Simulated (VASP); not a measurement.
# TeAs (I4mm) in VASP: notebook

TeAs is run at these levels: PBEsol+D3(BJ); tasks: single point.

Everything below comes from runs of VASP 6.6.1. Logs are shortened: lines on timing, memory, paths and dates and some standing lists are left out, and cuts for length are marked.

**1. The cell of the first run**

The structure is tetragonal, space group I4mm (No. 107). Conventional cell: a = 4.197 Å, b = 4.197 Å, c = 5.935 Å, α = 90.00°, β = 90.00°, γ = 90.00°. Te (site symmetry 4mm) has 6 As at 2.67 to 3.27 Å within 3.5 Å. Within 3.5 Å of As (site symmetry 4mm) lie 6 Te at 2.67 to 3.27 Å.

**2. Single point, PBEsol+D3(BJ) (all As atoms moved -0.300 Å, as atom 2 along Cartesian [0 1 0])**

Input file INCAR:

```
SYSTEM = TeAs
PREC     = Accurate       ! precision mode
ENCUT    = 520            ! plane-wave cutoff, eV
EDIFF    = 1E-6           ! SCF threshold, eV
ISMEAR   = 0              ! smearing method
SIGMA    = 0.15           ! smearing width, eV
LREAL    = .False.        ! projectors in reciprocal space
LASPH    = .True.         ! aspherical terms in the spheres
NELM     = 80             ! most SCF steps
ALGO     = Normal         ! electronic algorithm
ISIF     = 2              ! what is computed and relaxed
LWAVE    = .False.        ! write WAVECAR
LCHARG   = .False.        ! write CHGCAR
GGA      = PS             ! functional
IVDW     = 12             ! dispersion correction
NBANDS   = 12             ! bands
```

Input file KPOINTS:

```
Automatic mesh
0
Gamma
  14 14 14
  0 0 0
```

Input file POSCAR:

```
TeAs
1.0
    0.0000000000      2.9676670000      2.9676670000
    2.9676670000      0.0000000000      2.9676670000
    2.9676670000      2.9676670000      0.0000000000
Te As
1 1
Direct
    0.5000000000      0.5000000000      0.5000000000
   -0.0505447545      0.0505447545     -0.0505447545
```

Potentials or basis: VASP PAW PBE potentials, release 64 (Te, As).

On the command line:

```console
$ cat potpaw_PBE.64/Te/POTCAR potpaw_PBE.64/As/POTCAR > POTCAR
$ mpirun -np 1 vasp_std > vasp.out
```

OUTCAR:

```text
SYSTEM = TeAs
   PREC = Accurate
   ENCUT = 520
   EDIFF = 1E-6
   ISMEAR = 0
   LREAL = .False.
   LASPH = .True.
   NELM = 80
   ISIF = 2
   GGA = PS
   IVDW = 12
 IVDW          = 12

 ion  position               nearest neighbor table
   1  0.500  0.500  0.500-   2 2.67   2 2.98   2 2.98   2 2.98   2 2.98   2 3.27
   2  0.949  0.051  0.949-   1 2.67   1 2.98   1 2.98   1 2.98   1 2.98   1 3.27

  LATTYP: Found a face centered cubic cell.
 ALAT       =     5.9353340000

  Lattice vectors:

 A1 = (   0.0000000000,   2.9676670000,   2.9676670000)
 A2 = (   2.9676670000,   0.0000000000,   2.9676670000)
 A3 = (   2.9676670000,   2.9676670000,   0.0000000000)

Analysis of symmetry for initial positions (statically):
=====================================================================
 Subroutine PRICEL returns:
 Original cell was already a primitive cell.

 Routine SETGRP: Setting up the symmetry group for a
 face centered cubic supercell.

 Subroutine GETGRP returns: Found  8 space group operations
 (whereof  8 operations were pure point group operations)
 out of a pool of 48 trial point group operations.

The static configuration has the point symmetry C_4v.

Analysis of symmetry for dynamics (positions and initial velocities):
=====================================================================
 Subroutine PRICEL returns:
 Original cell was already a primitive cell.

 Routine SETGRP: Setting up the symmetry group for a
 face centered cubic supercell.

 Subroutine GETGRP returns: Found  8 space group operations
 (whereof  8 operations were pure point group operations)
 out of a pool of 48 trial point group operations.

The dynamic configuration has the point symmetry C_4v.

 Subroutine INISYM returns: Found  8 space group operations
 (whereof  8 operations are pure point group operations),
 and found     1 'primitive' translations

----------------------------------------------------------------------------------------

                                     Primitive cell

  volume of cell :      52.2728

  direct lattice vectors                    reciprocal lattice vectors
     0.000000000  2.967667000  2.967667000    -0.168482515  0.168482515  0.168482515
     2.967667000  0.000000000  2.967667000     0.168482515 -0.168482515  0.168482515
     2.967667000  2.967667000  0.000000000     0.168482515  0.168482515 -0.168482515

  length of vectors
     4.196914920  4.196914920  4.196914920     0.291820276  0.291820276  0.291820276

  position of ions in fractional coordinates (direct lattice)
     0.500000000  0.500000000  0.500000000
     0.949455245  0.050544755  0.949455245

  ion indices of the primitive-cell ions
   primitive index   ion index
                 1           1
                 2           2

----------------------------------------------------------------------------------------

 KPOINTS: Automatic mesh

Automatic generation of k-mesh.
 Grid dimensions read from file:
 generate k-points for:   14   14   14

 Generating k-lattice:

  Cartesian coordinates                     Fractional coordinates (reciprocal lattice)
    -0.012034465  0.012034465  0.012034465     0.071428571  0.000000000  0.000000000
     0.012034465 -0.012034465  0.012034465     0.000000000  0.071428571  0.000000000
     0.012034465  0.012034465 -0.012034465     0.000000000  0.000000000  0.071428571

  Length of vectors
     0.020844305  0.020844305  0.020844305

  Shift w.r.t. Gamma in fractional coordinates (k-lattice)
     0.000000000  0.000000000  0.000000000

 Subroutine IBZKPT returns following result:
 ===========================================

 Found    244 irreducible k-points:

 Following reciprocal coordinates:
            Coordinates               Weight
  0.000000  0.000000  0.000000      1.000000
  0.071429  0.000000  0.000000      8.000000
  0.142857  0.000000  0.000000      8.000000
  0.214286  0.000000  0.000000      8.000000
  0.285714  0.000000  0.000000      8.000000
  0.357143  0.000000  0.000000      8.000000
[... 16 lines left out ...]
 -0.428571  0.071429  0.000000     16.000000
  0.071429  0.000000 -0.428571      8.000000
 [... further k-points ...]
   k-points           NKPTS =    244   k-points in BZ     NKDIM =    244   number of bands    NBANDS=     12
   number of dos      NEDOS =    301   number of ions     NIONS =      2
   total plane-waves  NPLWV =  32768
   dimension x,y,z NGX =    32 NGY =   32 NGZ =   32
   dimension x,y,z NGXF=    64 NGYF=   64 NGZF=   64
   ions per type =               1   1
   NGX,Y,Z   is equivalent  to a cutoff of  12.68, 12.68, 12.68 a.u.
   NGXF,Y,Z  is equivalent  to a cutoff of  25.35, 25.35, 25.35 a.u.
 SYSTEM =  TeAs
   PREC   = accura    normal or accurate (medium, high low for compatibility)
   ISTART =      0    job   : 0-new  1-cont  2-samecut
   ICHARG =      2    charge: 1-file 2-atom 10-const
   ISPIN  =      1    spin polarized calculation?
   LNONCOLLINEAR =      F non collinear calculations
   LSORBIT =      F    spin-orbit coupling
   LASPH  =      T    aspherical Exc in radial PAW
   ENCUT  =  520.0 eV  38.22 Ry    6.18 a.u.   7.80  7.80  7.80*2*pi/ulx,y,z
   NELM   =     80;   NELMIN=  2; NELMDL= -5     # of ELM steps
   EDIFF  = 0.1E-05   stopping-criterion for ELM
   LREAL  =      F    real-space projection
   EDIFFG = 0.1E-04   stopping-criterion for IOM
   NSW    =      0    number of steps for IOM
   IBRION =     -1    ionic relax: 0-MD 1-quasi-New 2-CG
   NFREE  =      0    steps in history (QN), initial steepest desc. (CG)
   ISIF   =      2    stress and relaxation
   ISYM   =      2    0-nonsym 1-usesym 2-fastsym
   POTIM  = 0.5000    time-step for ionic-motion
   TEBEG  =    0.0;   TEEND  =   0.0 temperature during run
   PSTRESS=    0.0 pullay stress
   NELECT =      11.0000    total number of electrons
   NUPDOWN=      -1.0000    fix difference up-down
   EMIN   =  10.00;   EMAX   =-10.00  energy-range for DOS
   EFERMI =   0.00;   METHOD = LEGACY
   ISMEAR =     0;   SIGMA  =   0.15  broadening in eV -4-tet -1-fermi 0-gaus
   EFERMI_NEDOS =   21; number of points for ismear=-14 and -15
   IALGO  =     38    algorithm
   IMIX   =      4    mixing-type and parameters
     AMIX     =   0.40;   BMIX     =  1.00
     AMIX_MAG =   1.60;   BMIX_MAG =  1.00
  volume/ion in A,a.u.               =      26.14       176.38
  Fermi-wavevector in a.u.,A,eV,Ry     =   0.973749  1.840120 12.900881  0.948188
  Thomas-Fermi vector in A             =   2.104154
   LORBIT       =      0    0 simple, 1 ext, 2 COOP (PROOUT), +10 PAW based schemes
   GGA     = PS    functional components
   LHFCALC =     F    Hartree Fock is set to
   AEXX    =    0.0000 exact exchange contribution
   IVDW    =    12    specifies the selected vdW correction
   LEPSILON=     F    determine dielectric tensor
   LRPA    =     F    only Hartree local field effects (RPA)
 non-spin polarized calculation
 Gauss-broadening in eV      SIGMA  =   0.15
  energy-cutoff  :      520.00
  volume of cell :       52.27
 maximum number of plane-waves:      1423
   NGX = 15   NGY = 15   NGZ = 15

 number of electron      11.0000000 magnetization

 Free energy of the ion-electron system (eV)
  ---------------------------------------------------
  ext. energy  EPLUGINS =         0.00000000
  ---------------------------------------------------
  free energy    TOTEN  =        -8.34787237 eV

  energy without entropy =       -8.33361525  energy(sigma->0) =       -8.34074381

 E-fermi :   6.4548     XC(G=0):  -9.9000

 val. band max:        6.4504099885   @ k =  -0.4286   0.2143   0.0714
 cond. band min:       6.4592795245   @ k =  -0.2143   0.1429   0.0000
 fundamental gap:      0.0088695360
 Fermi energy:         6.4548460286

 k-point     1 :       0.0000    0.0000    0.0000
  band No.  band energies     occupation
      1      -8.0617      2.00000
      2      -0.6652      2.00000
      3       3.3130      2.00000
      4       3.8730      2.00000
      5       3.8730      2.00000
      6       8.0094      0.00000
      7       8.0094      0.00000
      8       8.8742      0.00000
      9      11.2980      0.00000
     10      11.6685      0.00000
     11      11.6685      0.00000
     12      13.3072      0.00000

 k-point     2 :       0.0714    0.0000    0.0000
  band No.  band energies     occupation
      1      -8.0071      2.00000
      2      -0.8599      2.00000
      3       3.3430      2.00000
      4       3.8776      2.00000
      5       3.9289      2.00000
      6       7.8646      0.00000
      7       7.9080      0.00000
      8       8.6664      0.00000
      9      11.3095      0.00000
     10      11.5430      0.00000
     11      11.6434      0.00000
     12      13.6998      0.00000

 k-point     3 :       0.1429    0.0000    0.0000
  band No.  band energies     occupation
      1      -7.8441      2.00000
      2      -1.3753      2.00000
      3       3.3980      2.00000
      4       3.8962      2.00000
      5       4.0748      2.00000
      6       7.4740      0.00000
      7       7.6219      0.00000
      8       8.1736      0.00000
      9      11.1951      0.00000
     10      11.7256      0.00000
     11      11.7695      0.00000
     12      14.6256      0.00000

 k-point     4 :       0.2143    0.0000    0.0000
  band No.  band energies     occupation
      1      -7.5759      2.00000
      2      -2.0802      2.00000
      3       3.4507      2.00000
      4       3.9410      2.00000
      5       4.2476      2.00000
      6       6.9465      0.00000
      7       7.2060      0.00000
      8       7.5972      0.00000
      9      11.3095      0.00000
     10      12.1787      0.00000
     11      12.2098      0.00000
     12      15.8234      0.00000

 k-point     5 :       0.2857    0.0000    0.0000
  band No.  band energies     occupation
      1      -7.2098      2.00000
      2      -2.8648      2.00000
      3       3.5075      2.00000
      4       4.0251      2.00000
      5       4.4000      2.00000
      6       6.3904      1.45662
      7       6.7456      0.00612
      8       7.0571      0.00000
      9      11.7694      0.00000
     10      12.8456      0.00000
     11      12.9123      0.00000
     12      16.8699      0.00000
[... 228 lines left out ...]
      1      -6.0232      2.00000
      2      -4.6073      2.00000
      3       3.2439      2.00000
      4       4.0200      2.00000
      5       4.1770      2.00000
      6       5.9288      2.00000
      7       6.2300      1.96602
      8       6.7862      0.00178
      9      13.5112      0.00000
     10      14.9452      0.00000
     11      15.7879      0.00000
     12      15.8639      0.00000

 k-point    22 :       0.0714    0.0000    0.5000
  band No.  band energies     occupation
      1      -6.0037      2.00000
      2      -4.6337      2.00000
      3       3.0970      2.00000
      4       3.9711      2.00000
      5       4.6012      2.00000
      6       5.8260      2.00000
      7       5.9185      2.00000
      8       6.9925      0.00000
      9      13.6003      0.00000
     10      14.8872      0.00000
     11      15.7219      0.00000
     12      15.8503      0.00000

 k-point    23 :      -0.4286    0.0714    0.0000
  band No.  band energies     occupation
      1      -6.1121      2.00000
      2      -4.5012      2.00000
      3       3.2181      2.00000
      4       3.9468      2.00000
      5       4.4297      2.00000
      6       5.7782      2.00000
      7       6.1146      1.99866
      8       6.9716      0.00000
      9      13.5150      0.00000
     10      14.7113      0.00000
     11      15.0643      0.00000
     12      16.1367      0.00000

 k-point    24 :       0.0714    0.0000   -0.4286
  band No.  band energies     occupation
      1      -6.1177      2.00000
      2      -4.4881      2.00000
      3       2.9017      2.00000
      4       4.2771      2.00000
      5       4.7949      2.00000
      6       5.4890      2.00000
      7       5.8171      2.00000
      8       7.2010      0.00000
      9      13.3805      0.00000
     10      14.6396      0.00000
     11      15.2051      0.00000
     12      16.1839      0.00000

 [... further k-points ...]

------------------------ aborting loop because EDIFF is reached ----------------------------------------

 Edisp (eV)   -0.81667

 E8    (eV) :    -0.5417

  FORCE on cell =-STRESS in cart. coord.  units (eV):
  Direction    XX          YY          ZZ          XY          YZ          ZX
  --------------------------------------------------------------------------------------
  -------------------------------------------------------------------------------------
  Total      -1.10213    -0.56232    -1.10213     0.00000     0.00000     0.00000
  in kB     -33.78077   -17.23541   -33.78077     0.00000     0.00000     0.00000
  external pressure =      -28.27 kB  Pullay stress =        0.00 kB

 VOLUME and BASIS-vectors are now :
 -----------------------------------------------------------------------------
  energy-cutoff  :      520.00
  volume of cell :       52.27
      direct lattice vectors                 reciprocal lattice vectors
     0.000000000  2.967667000  2.967667000    -0.168482515  0.168482515  0.168482515
     2.967667000  0.000000000  2.967667000     0.168482515 -0.168482515  0.168482515
     2.967667000  2.967667000  0.000000000     0.168482515  0.168482515 -0.168482515

 POSITION                                       TOTAL-FORCE (eV/Angst)
 -----------------------------------------------------------------------------------
      2.96767      2.96767      2.96767         0.000000     -0.961581      0.000000
      2.96767      5.63533      2.96767         0.000000      0.961581      0.000000
 -----------------------------------------------------------------------------------
    total drift:                                0.000000      0.000098      0.000000

  FREE ENERGIE OF THE ION-ELECTRON SYSTEM (eV)
  ---------------------------------------------------
  free  energy   TOTEN  =        -9.1645378046 eV

  energy  without entropy=       -9.1502806834  energy(sigma->0) =       -9.15740924
```

Run time: 34 s. Hardware: 1 thread of Intel Xeon 6975P-C (Granite Rapids), shared host; peak memory 0.31 GiB.

Results:

| Quantity | Value |
| --- | --- |
| Free energy | -9.1645 eV |
| Pressure | -2.8 GPa |
| Largest force | 0.962 eV/Å |
| Dispersion energy per atom | -0.408 eV |

Forces in eV/Å, atoms in the order of the input:
```
Te   0.000 -0.962  0.000
As   0.000  0.962  0.000
```

Levels at points of the mesh, in eV from the Fermi level:
```
           k point  band 1  band 2  band 3  band 4  band 5  band 6  band 7  band 8  band 9  band 10
(0.00, 0.00, 0.00)  -14.52   -7.12   -3.14   -2.58   -2.58    1.55    1.55    2.42    4.84     5.21
(0.50, 0.00, 0.00)  -12.47  -11.14   -2.80   -2.06   -1.80   -1.14   -0.53   -0.25    7.65     8.93
(0.50, 0.50, 0.00)  -12.39   -9.57   -6.62   -4.68   -4.44    1.11    4.18    4.61    5.48     8.96
(0.50, 0.00, 0.50)  -12.00  -10.38   -6.18   -4.60   -4.60    1.95    3.94    3.94    5.83     9.12
```

Caveat: the cell differs from its parent crystal (all As atoms moved -0.300 Å, as atom 2 along Cartesian [0 1 0]); the PAW data sets were made with another functional, which shifts forces and pressure a little; spin-orbit coupling is left out, which moves the levels of the heavy elements; pairwise dispersion overbinds metals, which lowers pressure and volume.

**3. Single point, PBEsol+D3(BJ) (all As atoms moved +0.225 Å, as atom 2 along Cartesian [0 1 0])**

Input file INCAR:

```
SYSTEM = TeAs
PREC = Accurate
ENCUT = 520
EDIFF = 1E-7
ISMEAR = 0
SIGMA = 0.15
LREAL = .False.
LASPH = .True.
NELM = 100
ALGO = Normal
ISIF = 2
LWAVE = .False.
LCHARG = .False.
GGA = PS
IVDW = 12
NBANDS = 12
```

Input file KPOINTS:

```
regular mesh
0
Gamma
  14 14 14
  0 0 0
```

POSCAR, as its differences from that of step 2:

```diff
@@ -9,2 +9,2 @@
     0.5000000000      0.5000000000      0.5000000000
-   -0.0505447545      0.0505447545     -0.0505447545
+    0.0379085659     -0.0379085659      0.0379085659
```

Potentials or basis: VASP PAW PBE potentials, release 64 (Te, As).

On the command line:

```console
$ cat potpaw_PBE.64/Te/POTCAR potpaw_PBE.64/As/POTCAR > POTCAR
$ mpirun -np 1 vasp_std > vasp.out
```

Wall time 36 s (1 thread of Intel Xeon 6975P-C (Granite Rapids), shared host); peak memory 0.31 GiB.

It converged, with:

| Item | Value |
| --- | --- |
| Free energy | -9.2266 eV |
| Pressure | -4.0 GPa |
| Largest force | 0.696 eV/Å |
| Dispersion energy per atom | -0.408 eV |

Forces on the atoms (eV/Å):
```
Te   0.000  0.696  0.000
As   0.000 -0.696  0.000
```

Stress tensor (GPa, compression positive):
```
-4.31  0.00  0.00
 0.00 -3.30  0.00
 0.00  0.00 -4.31
```

Levels at points of the mesh, in eV from the Fermi level:
| k point | band 3 | band 4 | band 5 | band 6 | band 7 | band 8 |
| --- | --- | --- | --- | --- | --- | --- |
| (0.00, 0.00, 0.00) | -2.88 | -2.56 | -2.56 | 1.88 | 1.88 | 2.39 |
| (0.50, 0.00, 0.00) | -2.44 | -1.89 | -1.59 | -1.15 | -0.61 | -0.41 |
| (0.50, 0.50, 0.00) | -6.53 | -4.55 | -4.41 | 1.51 | 4.14 | 4.43 |
| (0.50, 0.00, 0.50) | -6.26 | -4.50 | -4.50 | 2.04 | 4.01 | 4.01 |

Caveat: the cell differs from its parent crystal (all As atoms moved +0.225 Å, as atom 2 along Cartesian [0 1 0]); the PAW data sets were made with another functional, which shifts forces and pressure a little; spin-orbit coupling is left out, which moves the levels of the heavy elements; pairwise dispersion overbinds metals, which lowers pressure and volume.

**4. Single point, PBEsol+D3(BJ) (all As atoms moved -0.150 Å, as atom 2 along Cartesian [0 1 0])**

Input file INCAR:

```
PREC = Accurate
ENCUT = 520
EDIFF = 1E-7
ISMEAR = 0
SIGMA = 0.15
LREAL = False
LASPH = True
NELM = 100
ALGO = Normal
ISIF = 2
LWAVE = False
LCHARG = False
GGA = PS
IVDW = 12
NBANDS = 12
```

Input file KPOINTS:

```
Automatic mesh
0
Gamma
  14 14 14
```

POSCAR, as its differences from that of step 3:

```diff
@@ -9,2 +9,2 @@
     0.5000000000      0.5000000000      0.5000000000
-    0.0379085659     -0.0379085659      0.0379085659
+   -0.0252723773      0.0252723773     -0.0252723773
```

On the command line:

```console
$ cat potpaw_PBE.64/Te/POTCAR potpaw_PBE.64/As/POTCAR > POTCAR
$ mpirun -np 1 vasp_std > vasp.out
```

Wall time 38 s (1 thread of Intel Xeon 6975P-C (Granite Rapids), shared host); peak memory 0.31 GiB.

It converged, with:

| Property | Result |
| --- | --- |
| Free energy | -9.2690 eV |
| Pressure | -4.8 GPa |
| Largest force | 0.439 eV/Å |
| Dispersion energy per atom | -0.408 eV |

Forces in eV/Å, atoms in the order of the input:
```
Te   0.000 -0.439  0.000
As   0.000  0.439  0.000
```

Stress tensor (GPa, compression positive):
```
-4.88  0.00  0.00
 0.00 -4.52  0.00
 0.00  0.00 -4.88
```

Levels at points of the mesh, in eV from the Fermi level:
```
           k point  band 1  band 2  band 3  band 4  band 5  band 6  band 7  band 8  band 9  band 10
(0.00, 0.00, 0.00)  -14.27   -7.04   -2.69   -2.54   -2.54    2.13    2.13    2.37    4.92     5.03
(0.50, 0.00, 0.00)  -12.01  -11.21   -2.11   -1.77   -1.44   -1.16   -0.81   -0.49    8.12     8.84
(0.50, 0.50, 0.00)  -12.04   -9.50   -6.47   -4.46   -4.40    1.83    4.11    4.26    5.66     9.14
(0.50, 0.00, 0.50)  -11.94   -9.72   -6.35   -4.44   -4.44    2.09    4.05    4.05    5.75     9.18
```

Caveat: the cell differs from its parent crystal (all As atoms moved -0.150 Å, as atom 2 along Cartesian [0 1 0]); the PAW data sets were made with another functional, which shifts forces and pressure a little; spin-orbit coupling is left out, which moves the levels of the heavy elements; pairwise dispersion overbinds metals, which lowers pressure and volume.

(Part 1 of 2 ends here.)
